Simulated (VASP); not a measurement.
# Ga3Ni2 (P-3m1) in VASP: notebook

Runs on Ga3Ni2. Level: PBEsol. Tasks: single point.

Everything below comes from runs of VASP 6.6.1. Logs are shortened: lines on timing, memory, paths and dates and some standing lists are left out, and cuts for length are marked.

## Step 1: The cell of the first run

It takes space group P-3m1 (No. 164, trigonal). The conventional cell has a = 3.922 Å, b = 3.922 Å, c = 4.764 Å, α = 90.00°, β = 90.00°, γ = 120.00°. Ga (site symmetry -3m) has 6 Ni at 2.36 Å and 6 Ga at 2.84 Å within 3.1 Å. Within 3.1 Å of Ga (site symmetry 3m) lie 5 Ni at 2.37 to 2.49 Å and 6 Ga at 2.63 to 2.84 Å. Ni (site symmetry 3m) has 8 Ga at 2.36 to 2.49 Å and 3 Ni at 2.64 Å within 3.1 Å.

## Step 2: Single point, PBEsol (12.69 Å³/atom)

File INCAR:

```
SYSTEM = Ga3Ni2
  PREC = Accurate
  ENCUT = 520
  EDIFF = 1E-6
  ISMEAR = 0
  SIGMA = 0.1
  LREAL = .FALSE.
  LASPH = .TRUE.
  NELM = 80
  ALGO = Fast
  ISIF = 2
  LWAVE = .FALSE.
  LCHARG = .TRUE.
  GGA = PS
  LELF = .TRUE.
  LVHAR = .TRUE.
  NBANDS = 38
```

File KPOINTS:

```
regular mesh
0
G
  12 12 8
  0 0 0
```

File POSCAR:

```
Ga3Ni2
1.0
    3.9216185166      0.0000000000      0.0000000000
   -1.9608092583      3.3962212594      0.0000000000
    0.0000000000      0.0000000000      4.7636298555
Ga Ni
3 2
Direct
    0.0000000000      0.0000000000      0.0000000000
    0.3333333333      0.6666666667      0.6399051907
    0.6666666667      0.3333333333      0.3600948093
    0.3333333333      0.6666666667      0.1434083853
    0.6666666667      0.3333333333      0.8565916147
```

Potentials or basis: VASP PAW PBE potentials, release 64 (Ga_d, Ni).

Started as:

```bash
$ cat potpaw_PBE.64/Ga_d/POTCAR potpaw_PBE.64/Ni/POTCAR > POTCAR
$ mpirun -np 1 vasp_std > vasp.out
```

OUTCAR:

```text
SYSTEM = Ga3Ni2
   PREC = Accurate
   ENCUT = 520
   EDIFF = 1E-6
   ISMEAR = 0
   LREAL = .FALSE.
   LASPH = .TRUE.
   NELM = 80
   ISIF = 2
   GGA = PS

 ion  position               nearest neighbor table
   1  0.000  0.000  0.000-   4 2.36   5 2.36   5 2.36   4 2.36   5 2.36   4 2.36   2 2.84   3 2.84
                             2 2.84   3 2.84   3 2.84   2 2.84
   2  0.333  0.667  0.640-   4 2.37   4 2.40   5 2.49   5 2.49   5 2.49   3 2.63   3 2.63   3 2.63
                             1 2.84   1 2.84   1 2.84
   3  0.667  0.333  0.360-   5 2.37   5 2.40   4 2.49   4 2.49   4 2.49   2 2.63   2 2.63   2 2.63
                             1 2.84   1 2.84   1 2.84
   4  0.333  0.667  0.143-   1 2.36   1 2.36   1 2.36   2 2.37   2 2.40   3 2.49   3 2.49   3 2.49
                             5 2.64   5 2.64   5 2.64
   5  0.667  0.333  0.857-   1 2.36   1 2.36   1 2.36   3 2.37   3 2.40   2 2.49   2 2.49   2 2.49
                             4 2.64   4 2.64   4 2.64

  LATTYP: Found a hexagonal cell.
 ALAT       =     3.9216185166
 C/A-ratio  =     1.2147101599

  Lattice vectors:

 A1 = (   3.9216185166,   0.0000000000,   0.0000000000)
 A2 = (  -1.9608092583,   3.3962212594,   0.0000000000)
 A3 = (   0.0000000000,   0.0000000000,   4.7636298555)

Analysis of symmetry for initial positions (statically):
=====================================================================
 Subroutine PRICEL returns:
 Original cell was already a primitive cell.

 Routine SETGRP: Setting up the symmetry group for a
 hexagonal supercell.

 Subroutine GETGRP returns: Found 12 space group operations
 (whereof 12 operations were pure point group operations)
 out of a pool of 24 trial point group operations.

The static configuration has the point symmetry D_3d.

Analysis of symmetry for dynamics (positions and initial velocities):
=====================================================================
 Subroutine PRICEL returns:
 Original cell was already a primitive cell.

 Routine SETGRP: Setting up the symmetry group for a
 hexagonal supercell.

 Subroutine GETGRP returns: Found 12 space group operations
 (whereof 12 operations were pure point group operations)
 out of a pool of 24 trial point group operations.

The dynamic configuration has the point symmetry D_3d.

 Subroutine INISYM returns: Found 12 space group operations
 (whereof 12 operations are pure point group operations),
 and found     1 'primitive' translations

----------------------------------------------------------------------------------------

                                     Primitive cell

  volume of cell :      63.4453

  direct lattice vectors                    reciprocal lattice vectors
     3.921618517  0.000000000  0.000000000     0.254996756  0.147222446  0.000000000
    -1.960809258  3.396221259  0.000000000     0.000000000  0.294444891  0.000000000
     0.000000000  0.000000000  4.763629855     0.000000000  0.000000000  0.209923951

  length of vectors
     3.921618517  3.921618517  4.763629855     0.294444891  0.294444891  0.209923951

  position of ions in fractional coordinates (direct lattice)
     0.000000000  0.000000000  0.000000000
     0.333333333  0.666666667  0.639905191
     0.666666667  0.333333333  0.360094809
     0.333333333  0.666666667  0.143408385
     0.666666667  0.333333333  0.856591615

  ion indices of the primitive-cell ions
   primitive index   ion index
                 1           1
                 2           2
                 3           3
                 4           4
                 5           5

----------------------------------------------------------------------------------------

 KPOINTS: regular mesh

Automatic generation of k-mesh.
 Grid dimensions read from file:
 generate k-points for:   12   12    8

 Generating k-lattice:

  Cartesian coordinates                     Fractional coordinates (reciprocal lattice)
     0.021249730  0.012268537  0.000000000     0.083333333  0.000000000  0.000000000
     0.000000000  0.024537074  0.000000000     0.000000000  0.083333333  0.000000000
     0.000000000  0.000000000  0.026240494     0.000000000  0.000000000  0.125000000

  Length of vectors
     0.024537074  0.024537074  0.026240494

  Shift w.r.t. Gamma in fractional coordinates (k-lattice)
     0.000000000  0.000000000  0.000000000

 Subroutine IBZKPT returns following result:
 ===========================================

 Found    131 irreducible k-points:

 Following reciprocal coordinates:
            Coordinates               Weight
  0.000000  0.000000  0.000000      1.000000
  0.083333  0.000000  0.000000      6.000000
  0.166667  0.000000  0.000000      6.000000
  0.250000  0.000000  0.000000      6.000000
  0.333333 -0.000000  0.000000      6.000000
  0.416667  0.000000  0.000000      6.000000
[... 16 lines left out ...]
  0.166667  0.000000  0.125000      6.000000
  0.000000  0.166667  0.125000      6.000000
 [... further k-points ...]
   k-points           NKPTS =    131   k-points in BZ     NKDIM =    131   number of bands    NBANDS=     38
   number of dos      NEDOS =    301   number of ions     NIONS =      5
   total plane-waves  NPLWV =  32400
   dimension x,y,z NGX =    30 NGY =   30 NGZ =   36
   dimension x,y,z NGXF=    60 NGYF=   60 NGZF=   72
   ions per type =               3   2
   NGX,Y,Z   is equivalent  to a cutoff of  12.72, 12.72, 12.56 a.u.
   NGXF,Y,Z  is equivalent  to a cutoff of  25.44, 25.44, 25.13 a.u.
 SYSTEM =  Ga3Ni2
   PREC   = accura    normal or accurate (medium, high low for compatibility)
   ISTART =      0    job   : 0-new  1-cont  2-samecut
   ICHARG =      2    charge: 1-file 2-atom 10-const
   ISPIN  =      1    spin polarized calculation?
   LNONCOLLINEAR =      F non collinear calculations
   LSORBIT =      F    spin-orbit coupling
   LASPH  =      T    aspherical Exc in radial PAW
   ENCUT  =  520.0 eV  38.22 Ry    6.18 a.u.   7.29  7.29  8.86*2*pi/ulx,y,z
   NELM   =     80;   NELMIN=  2; NELMDL= -5     # of ELM steps
   EDIFF  = 0.1E-05   stopping-criterion for ELM
   LREAL  =      F    real-space projection
   EDIFFG = 0.1E-04   stopping-criterion for IOM
   NSW    =      0    number of steps for IOM
   IBRION =     -1    ionic relax: 0-MD 1-quasi-New 2-CG
   NFREE  =      0    steps in history (QN), initial steepest desc. (CG)
   ISIF   =      2    stress and relaxation
   ISYM   =      2    0-nonsym 1-usesym 2-fastsym
   POTIM  = 0.5000    time-step for ionic-motion
   TEBEG  =    0.0;   TEEND  =   0.0 temperature during run
   PSTRESS=    0.0 pullay stress
   NELECT =      59.0000    total number of electrons
   NUPDOWN=      -1.0000    fix difference up-down
   EMIN   =  10.00;   EMAX   =-10.00  energy-range for DOS
   EFERMI =   0.00;   METHOD = LEGACY
   ISMEAR =     0;   SIGMA  =   0.10  broadening in eV -4-tet -1-fermi 0-gaus
   EFERMI_NEDOS =   21; number of points for ismear=-14 and -15
   IALGO  =     68    algorithm
   IMIX   =      4    mixing-type and parameters
     AMIX     =   0.40;   BMIX     =  1.00
     AMIX_MAG =   1.60;   BMIX_MAG =  1.00
  volume/ion in A,a.u.               =      12.69        85.63
  Fermi-wavevector in a.u.,A,eV,Ry     =   1.597935  3.019659 34.741057  2.553396
  Thomas-Fermi vector in A             =   2.695463
   LORBIT       =      0    0 simple, 1 ext, 2 COOP (PROOUT), +10 PAW based schemes
   GGA     = PS    functional components
   LHFCALC =     F    Hartree Fock is set to
   AEXX    =    0.0000 exact exchange contribution
   IVDW    =     0    specifies the selected vdW correction
   LEPSILON=     F    determine dielectric tensor
   LRPA    =     F    only Hartree local field effects (RPA)
 non-spin polarized calculation
 RMM-DIIS sequential band-by-band and
 Gauss-broadening in eV      SIGMA  =   0.10
  energy-cutoff  :      520.00
  volume of cell :       63.45
 maximum number of plane-waves:      1751
 NGX is ok and might be reduce to    30
   NGX = 15   NGY = 15   NGZ = 17

 number of electron      59.0000048 magnetization

 Free energy of the ion-electron system (eV)
  ---------------------------------------------------
  ext. energy  EPLUGINS =         0.00000000
  ---------------------------------------------------
  free energy    TOTEN  =       -24.49079522 eV

  energy without entropy =      -24.48279096  energy(sigma->0) =      -24.48679309

 E-fermi :   8.6564     XC(G=0): -12.8795

 val. band max:        8.6537263023   @ k =   0.2500   0.2500   0.5000
 cond. band min:       8.6584913719   @ k =   0.0833   0.0833   0.0000
 fundamental gap:      0.0047650696
 Fermi energy:         8.6564270845

 k-point     1 :       0.0000    0.0000    0.0000
  band No.  band energies     occupation
      1      -6.5026      2.00000
      2      -6.5026      2.00000
      3      -6.3280      2.00000
      4      -6.3195      2.00000
      5      -6.2925      2.00000
      6      -6.2925      2.00000
[... 30 lines left out ...]
     37      15.4246      0.00000
     38      17.1198      0.00000

 k-point     2 :       0.0833    0.0000    0.0000
  band No.  band energies     occupation
      1      -6.4971      2.00000
      2      -6.4912      2.00000
      3      -6.3453      2.00000
      4      -6.3296      2.00000
      5      -6.2934      2.00000
      6      -6.2756      2.00000
[... 30 lines left out ...]
     37      15.3340      0.00000
     38      16.2260      0.00000

 k-point     3 :       0.1667    0.0000    0.0000
  band No.  band energies     occupation
      1      -6.4810      2.00000
      2      -6.4584      2.00000
      3      -6.3767      2.00000
      4      -6.3344      2.00000
      5      -6.2880      2.00000
      6      -6.2471      2.00000
[... 30 lines left out ...]
     37      15.1943      0.00000
     38      15.6914      0.00000

 k-point     4 :       0.2500    0.0000    0.0000
  band No.  band energies     occupation
      1      -6.4556      2.00000
      2      -6.4099      2.00000
      3      -6.4075      2.00000
      4      -6.3230      2.00000
      5      -6.2736      2.00000
      6      -6.2245      2.00000
[... 30 lines left out ...]
     37      15.1070      0.00000
     38      16.8969      0.00000
[... 703 lines left out ...]
      4      -6.3106      2.00000
      5      -6.3071      2.00000
      6      -6.2924      2.00000
[... 30 lines left out ...]
     37      14.9630      0.00000
     38      15.6825      0.00000

 k-point    23 :       0.1667    0.0000    0.1250
  band No.  band energies     occupation
      1      -6.4893      2.00000
      2      -6.4366      2.00000
      3      -6.3576      2.00000
      4      -6.3392      2.00000
      5      -6.3177      2.00000
      6      -6.2708      2.00000
[... 30 lines left out ...]
     37      16.0307      0.00000
     38      16.1022      0.00000

 k-point    24 :       0.0000    0.1667    0.1250
  band No.  band energies     occupation
      1      -6.4657      2.00000
      2      -6.4542      2.00000
      3      -6.3967      2.00000
      4      -6.3006      2.00000
      5      -6.2825      2.00000
      6      -6.2785      2.00000
[... 30 lines left out ...]
     37      14.9378      0.00000
     38      15.5578      0.00000

 [... further k-points ...]

------------------------ aborting loop because EDIFF is reached ----------------------------------------

  FORCE on cell =-STRESS in cart. coord.  units (eV):
  Direction    XX          YY          ZZ          XY          YZ          ZX
  --------------------------------------------------------------------------------------
  -------------------------------------------------------------------------------------
  Total        4.1571442      4.1571442      4.1898655      0.0000000     -0.0000000      0.0000000
  in kB      104.9799447    104.9799447    105.8062541      0.0000000     -0.0000000      0.0000000
  external PRESSURE =     105.2553812 kB  Pullay stress =       0.0000000 kB

 VOLUME and BASIS-vectors are now :
 -----------------------------------------------------------------------------
  energy-cutoff  :      520.00
  volume of cell :       63.45
      direct lattice vectors                 reciprocal lattice vectors
     3.921618517  0.000000000  0.000000000     0.254996756  0.147222446  0.000000000
    -1.960809258  3.396221259  0.000000000     0.000000000  0.294444891  0.000000000
     0.000000000  0.000000000  4.763629855     0.000000000  0.000000000  0.209923951

 POSITION                                       TOTAL-FORCE (eV/Angst)
 -----------------------------------------------------------------------------------
      0.00000      0.00000      0.00000        -0.000000      0.000000      0.000000
     -0.00000      2.26415      3.04827         0.000000     -0.000000     -0.001949
      1.96081      1.13207      1.71536        -0.000000      0.000000      0.001949
     -0.00000      2.26415      0.68314        -0.000000      0.000000      0.011142
      1.96081      1.13207      4.08049         0.000000     -0.000000     -0.011142
 -----------------------------------------------------------------------------------
    total drift:                               -0.000000      0.000000      0.000000

  FREE ENERGIE OF THE ION-ELECTRON SYSTEM (eV)
  ---------------------------------------------------
  free  energy   TOTEN  =       -24.4907952184 eV

  energy  without entropy=      -24.4827909576  energy(sigma->0) =      -24.48679309
```

It took 6.7 min on 1 thread of Intel Xeon Platinum 8259CL at 2.50GHz (Skylake/Cascade Lake), shared host; peak memory 0.37 GiB.

What came out:

- Free energy: -24.4908 eV
- Pressure: 10.5 GPa
- Largest force: 0.011 eV/Å
- Band gap on the k mesh: zero (an odd number of electrons rules out a gap without spin polarisation)

Forces in eV/Å, atoms in the order of the input:
```
Ga   0.000  0.000  0.000
Ga   0.000  0.000 -0.002
Ga   0.000  0.000  0.002
Ni   0.000  0.000  0.011
Ni   0.000  0.000 -0.011
```

Stress tensor (GPa, compression positive):
```
10.50  0.00  0.00
 0.00 10.50  0.00
 0.00  0.00 10.58
```

Levels at points of the mesh, in eV from the Fermi level:
| k point | band 28 | band 29 | band 30 | band 31 | band 32 | band 33 |
| --- | --- | --- | --- | --- | --- | --- |
| (0.00, 0.00, 0.00) | -1.14 | 1.54 | 1.54 | 3.52 | 3.52 | 3.53 |
| (0.50, 0.00, 0.00) | -1.61 | -1.57 | -1.40 | 1.34 | 1.35 | 3.35 |
| (0.00, 0.00, 0.50) | 2.20 | 2.87 | 2.87 | 3.79 | 4.24 | 4.25 |
| (0.50, 0.00, 0.50) | -1.69 | -1.14 | -0.27 | 1.50 | 1.93 | 3.17 |

Caveat: the cell stands under pressure; the PAW data sets were made with another functional, which shifts forces and pressure a little. Spin polarisation is off, so any magnetic state and its effect on volume and gap are missing.

## Step 3: Single point, PBEsol (13.09 Å³/atom)

This run uses another cell than the first one, of 13.09 Å³/atom.

File INCAR:

```
SYSTEM = Ga3Ni2
ALGO = Fast ; EDIFF = 1E-6
ENCUT = 520 ; GGA = PS
ISIF = 2 ; ISMEAR = 0
LASPH = .TRUE. ; LCHARG = .FALSE.
LREAL = .FALSE. ; LWAVE = .FALSE.
NBANDS = 38 ; NELM = 80
PREC = Accurate ; SIGMA = 0.1
```

File KPOINTS:

```
k-points
0
G
  12 12 8
  0 0 0
```

File POSCAR:

```
Ga3Ni2
1.0
    3.9659894396      0.0000000000      0.0000000000
   -1.9829947198      3.4346476058      0.0000000000
    0.0000000000      0.0000000000      4.8062844637
Ga Ni
3 2
Direct
    0.0000000000      0.0000000000      0.0000000000
    0.3333333333      0.6666666667      0.6400384318
    0.6666666667      0.3333333333      0.3599615682
    0.3333333333      0.6666666667      0.1425380562
    0.6666666667      0.3333333333      0.8574619438
```

Potentials or basis: VASP PAW PBE potentials, release 64 (Ga_d, Ni).

Started as:

```bash
$ cat potpaw_PBE.64/Ga_d/POTCAR potpaw_PBE.64/Ni/POTCAR > POTCAR
$ mpirun -np 1 vasp_std > vasp.out
```

It took 6.5 min on 1 thread of Intel Xeon Platinum 8259CL at 2.50GHz (Skylake/Cascade Lake), shared host; peak memory 0.37 GiB.

Results (log left out):

| Quantity | Value |
| --- | --- |
| Free energy | -24.5865 eV |
| Pressure | 4.9 GPa |
| Largest force | 0.009 eV/Å |
| Band gap on the k mesh | zero (an odd number of electrons rules out a gap without spin polarisation) |

Forces on the atoms (eV/Å):
```
Ga   0.000  0.000  0.000
Ga   0.000  0.000 -0.002
Ga   0.000  0.000  0.002
Ni   0.000  0.000  0.009
Ni   0.000  0.000 -0.009
```

Stress tensor (GPa, compression positive):
```
4.91 0.00 0.00
0.00 4.91 0.00
0.00 0.00 5.00
```

Levels at points of the mesh, in eV from the Fermi level:
```
           k point  band 26  band 27  band 28  band 29  band 30  band 31  band 32  band 33  band 34  band 35
(0.00, 0.00, 0.00)    -1.61    -1.42    -1.09     1.50     1.50     3.35     3.43     3.43     3.54     6.53
(0.50, 0.00, 0.00)    -2.23    -1.87    -1.53    -1.50    -1.35     1.23     1.29     3.28     5.60     5.69
(0.00, 0.00, 0.50)    -1.73    -1.73     1.94     2.81     2.81     3.70     4.14     4.14     4.17     4.17
(0.50, 0.00, 0.50)    -1.90    -1.66    -1.61    -1.09    -0.25     1.47     1.84     3.01     6.89     7.58
```

Caveat: the cell stands under pressure; the PAW data sets were made with another functional, which shifts forces and pressure a little.

[end of part 1 of 2]

The gap in the log of VASP goes by the Fermi energy; the results here count the filled bands.